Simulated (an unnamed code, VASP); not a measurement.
# Cross-check of SnO2 between VASP and the unnamed code, part 2 of 2

Aim: how closely do two programs agree when they are given the same cell, functional and k mesh? Of the first pair: The structure shown is the start of the unnamed-code relaxation below; VASP solves that cell, so the two are compared at the walk's first step.

VASP 6.6.1 and the unnamed code.

So far. Step 3 (VASP: single point, HSE06, start cell, pair 1): The run ends at a pressure of -2.97 GPa, with forces up to 6.1 eV/Å.

In doubt: the hybrid run may have settled on a false gap or state (step 2), so the values of those runs are not to be relied on.

### Step 4. Differences

Known differences besides the potentials themselves: exact exchange at q = 0 is treated differently, which shows on coarse meshes; VASP keeps PBE cores, the unnamed code makes them for the functional; fixed occupations in the unnamed code, narrow Gaussian smearing in VASP; the cutoff is 420 eV in the unnamed code and 520 eV in VASP (PREC = Accurate, projectors in real space); VASP takes a coarser grid for exact exchange (PRECFOCK = Fast). Total energies have different zeros and are not compared.

Forces on 7 of the 96 atoms, those with the largest forces and the largest differences (eV/Å; atoms numbered as in POSCAR):

| atom | unnamed code x, y, z | VASP x, y, z |
| --- | --- | --- |
| Sn2 | 1.837, 1.871, 5.595 | 1.809, 1.839, 5.573 |
| Sn25 | 1.923, 1.477, -5.097 | 1.917, 1.472, -5.095 |
| Sn29 | 1.014, 0.737, 1.222 | 1.016, 0.733, 1.211 |
| Sn31 | -3.803, -4.323, -0.430 | -3.747, -4.283, -0.427 |
| O38 | -2.047, -2.023, -3.237 | -2.050, -2.029, -3.209 |
| O93 | 2.908, 2.836, -0.030 | 2.868, 2.796, -0.030 |
| O94 | -1.271, -1.243, 2.599 | -1.280, -1.251, 2.588 |

The forces differ by 12 meV/Å r.m.s., which is 1.6 % of the r.m.s. force of 0.787 eV/Å (both taken over all components). Moments aren't recorded for both runs of this pair, so they may hold unlike magnetic states. The cell carries a charge of +1 e against a uniform background, so its pressure also hangs on how the neutralising background is counted, and in a defect's cell a gap may be the spacing between its levels.

### Step 5. The unnamed code: relaxation, HSE06

This run makes the geometry at which the two programs are then compared.

The structure compared here is the end of the unnamed-code relaxation.

This is the run of step 2 again, met here at its other cell.

### Step 6. VASP: single point, HSE06, relaxed atoms in a fixed cell, pair 2

The same cell, functional and mesh now go to VASP, with its own data sets.

The run reads the wave functions of an earlier VASP run, which isn't shown here.

File INCAR:

```
SYSTEM = SnO2
PREC = Accurate
ENCUT = 520
EDIFF = 1E-06
NELM = 100
ISMEAR = 0
SIGMA = 0.01
LREAL = Auto
ALGO = Normal
LHFCALC = .TRUE.
AEXX = 0.25
GGA = PE
HFSCREEN = 0.208
LASPH = .TRUE.
NELECT = 831
NBANDS = 482
ISPIN = 2
MAGMOM = -0 -0 -0 -0 -0 -0 -0 -0 -0 -0 -0 -0 -0 -0 -0 -0 -0 -0 -0 -0 -0 -0 -0 -0 -0 -0 -0 -0 -0 -0 -0 -0 0 -0 0 -0 -0 0 0 0 0 0.02 0 0.02 0 0 -0 -0 0 0 0.02 0.02 0 -0 0 0 -0 -0 0 0 0 -0 0 0 0.02 0.02 0 0 0 -0 0 0 0 0 -0 -0 0 -0 0 0 0.02 0 0.02 0 0 0 0.77 -0 -0 0 -0 0 0 0 0 0
PRECFOCK = Fast
LORBIT = 11
LWAVE = .FALSE.
LCHARG = .FALSE.
ISIF = 2
NUPDOWN = 1
```

File POSCAR:

```
SnO2
1.0
    0.0000000000      9.5368018800      6.4248564300
    9.5368018800      0.0000000000      6.4248564300
    9.5368018800      9.5368018800      0.0000000000
Sn O
32 64
Direct
    0.1248723701      0.1248010169      0.1236649418
    0.3694281136      0.3693408220      0.3731451956
[... 2 atom lines left out ...]
    0.1234715725      0.1233751375      0.6267430109
[... 2 atom lines left out ...]
    0.2501398102      0.2500732429      0.7488933626
[... 1 atom line left out ...]
    0.3742893718      0.8752065876      0.3752808933
    0.0002824123      0.5004743956      0.9999899732
    0.2489601224      0.7510499257      0.2496813459
    0.1248070207      0.6257051182      0.6247542043
[... 1 atom line left out ...]
    0.9997852453      0.4994685832      0.5007371199
[... 2 atom lines left out ...]
    0.8752376451      0.3742567876      0.3752760083
    0.5005305667      0.0002323548      0.9999992768
    0.7511264424      0.2488768435      0.2496883075
    0.6257520994      0.1247630989      0.6247749948
[... 1 atom line left out ...]
    0.4995431176      0.9997051703      0.5007583386
[... 1 atom line left out ...]
    0.6306576457      0.6305942888      0.1119122526
[... 1 atom line left out ...]
    0.5000258641      0.4999821873      0.9997472265
    0.7499141659      0.7498846020      0.2491084544
[... 1 atom line left out ...]
    0.8766214180      0.8765357122      0.8735925621
    0.5000167473      0.4999908335      0.5109966399
[... 4 atom lines left out ...]
    0.4709406141      0.2783100738      0.1266429208
[... 1 atom line left out ...]
    0.2460950176      0.2460863240      0.4046626485
[... 3 atom lines left out ...]
    0.2806265641      0.4726278054      0.6221075414
[... 1 atom line left out ...]
    0.4726831156      0.2805877997      0.6221484628
[... 3 atom lines left out ...]
    0.2503912780      0.2502852340      0.5944848799
[... 2 atom lines left out ...]
    0.2248043962      0.5276911883      0.3750818060
    0.4723194353      0.7752177173      0.1275414301
    0.9991480003      0.5001197007      0.1539653938
    0.2507183689      0.7492936701      0.4029137602
[... 1 atom line left out ...]
    0.2503012615      0.7496954199      0.0968621207
[... 4 atom lines left out ...]
    0.0008960552      0.4998337891      0.6532326444
[... 2 atom lines left out ...]
    0.2511905847      0.7487998404      0.5967307863
    0.5277632877      0.2247328834      0.3750614063
    0.7752604419      0.4722457797      0.1275766383
[... 2 atom lines left out ...]
    0.5001717432      0.9991098529      0.1539646551
    0.7493226859      0.2506727487      0.4029294555
[... 1 atom line left out ...]
    0.7497554441      0.2502567716      0.0968566748
[... 4 atom lines left out ...]
    0.4998693569      0.0008637867      0.6532379365
[... 2 atom lines left out ...]
    0.7488801700      0.2511369656      0.5967246949
    0.5273672274      0.7193862751      0.3753664130
[... 1 atom line left out ...]
    0.7194103358      0.5273301630      0.3753920248
[... 1 atom line left out ...]
    0.5000259849      0.4999798853      0.1548574505
[... 1 atom line left out ...]
    0.5000388061      0.4999777776      0.3488120954
    0.7496994898      0.7496432445      0.0951583471
    0.5291142511      0.7216557417      0.8758801051
[... 3 atom lines left out ...]
    0.5000009279      0.5000069067      0.6585838406
    0.7539586523      0.7538669405      0.8968457462
[... 1 atom line left out ...]
    0.7513640691      0.7513092714      0.5949073232
```

File KPOINTS:

```
Automatic mesh
0
Gamma
1 1 1
0 0 0
```

PAW data sets: Sn_d and O (PBE family, release 64).

Started as:

```sh
$ export OMP_NUM_THREADS=3
$ mpirun -np 1 vasp_gam
```

Numbers of over 12 decimals in the logs are rounded to 6 here.

The log of the run:

```text
[... set-up lines as in an earlier step ...]
 entering main loop
       N       E                     dE             d eps       ncg     rms          rms(c)
DAV:   1    -0.760578720632E+03   -0.76058E+03   -0.21158E+01  2328   0.102E+01    0.674E+00
DAV:   2    -0.761501607745E+03   -0.92289E+00   -0.23921E+00  2568   0.382E+00    0.712E+00
DAV:   3    -0.762097303664E+03   -0.59570E+00   -0.33773E+00  2712   0.337E+00    0.442E+00
DAV:   4    -0.762043888094E+03    0.53416E-01   -0.14093E+00  2864   0.331E+00    0.274E+00
[...]
DAV:  15    -0.762008317079E+03    0.20848E-05   -0.15476E-05  2448   0.147E-02    0.158E-02
DAV:  16    -0.762008317045E+03    0.34499E-07   -0.10902E-05  2416   0.963E-03    0.109E-02
DAV:  17    -0.762008316867E+03    0.17754E-06   -0.20659E-06  1544   0.576E-03
   1 F= -.76200832E+03 E0= -.76200832E+03  d E =-.520191E-12  mag=     1.0003
```

Parts of OUTCAR (step 6):

```text
  FREE ENERGIE OF THE ION-ELECTRON SYSTEM (eV)
  ---------------------------------------------------
  free  energy   TOTEN  =      -762.0083168673 eV

  energy  without entropy=     -762.0083168673  energy(sigma->0) =     -762.00831687

 magnetization (x)
# of ion       s       p       d       tot
------------------------------------------
    1       -0.000   0.000  -0.000  -0.000
    2       -0.002  -0.006  -0.003  -0.011
    3       -0.000   0.000  -0.000  -0.000
    4       -0.000  -0.000  -0.000  -0.000
    5       -0.000  -0.000  -0.000  -0.000
    6       -0.000  -0.000  -0.000  -0.000
    7       -0.000  -0.000  -0.000  -0.000
    8       -0.000  -0.000  -0.000  -0.001
    9       -0.000  -0.000  -0.000  -0.000
   10       -0.000  -0.000   0.000  -0.001
   11       -0.000  -0.000   0.001  -0.000
   12       -0.000  -0.000  -0.000  -0.001
   13       -0.000  -0.000   0.000  -0.001
[...]
--------------------------------------------------
tot          0.003   0.827  -0.007   0.823
```

The run ends at a pressure of -3.74 GPa, with forces up to 0.038 eV/Å.

### Step 7. Differences

What differs besides the data sets and the points named for the pairs above, as far as they apply: site moments are counted in spheres of each program's own size. Total energies have different zeros and are not compared.

Compared:

| quantity | unnamed code | VASP | difference |
| --- | --- | --- | --- |
| total moment, fixed by the input (μB) | 1.00 | 1.00 | 0.00 |
| moment on O87 (μB) | 0.77 | 0.69 | +0.08 |

The largest component of a force difference here is 24 meV/Å. The cell carries a charge of +1 e against a uniform background, so its pressure also hangs on how the neutralising background is counted, and in a defect's cell a gap may be the spacing between its levels.

### Step 8. Results

```
r.m.s. force difference (single point, HSE06, start cell, pair 1)                        : 1.6 % of the r.m.s. force
difference in moment on O87 (single point, HSE06, relaxed atoms in a fixed cell, pair 2) : 0.084 μB
r.m.s. force difference (single point, HSE06, relaxed atoms in a fixed cell, pair 2)     : 10 meV/Å
```

**Reading.** The r.m.s. force difference is 10 meV/Å (single point, HSE06, relaxed atoms in a fixed cell, pair 2), within the 12 meV/Å picked in this series as the mark of a large difference. How closely two codes agree says nothing of how well the functional describes the real material.

[Lines on the potential files, build, host, timing and source positions are cut from VASP's logs without a mark.]

[Logs are printed without paths, hosts, clocks, repeated set-up lines and the standing remarks that a program may print on its own settings, such as how far it seeks lower states.]

[Hosts, paths, dates, database ids (printed as entryN), source tags and the programs' standing remarks are cut or masked in the printed files.]

[VASP runs that did not converge can be left out without a line of their own.]
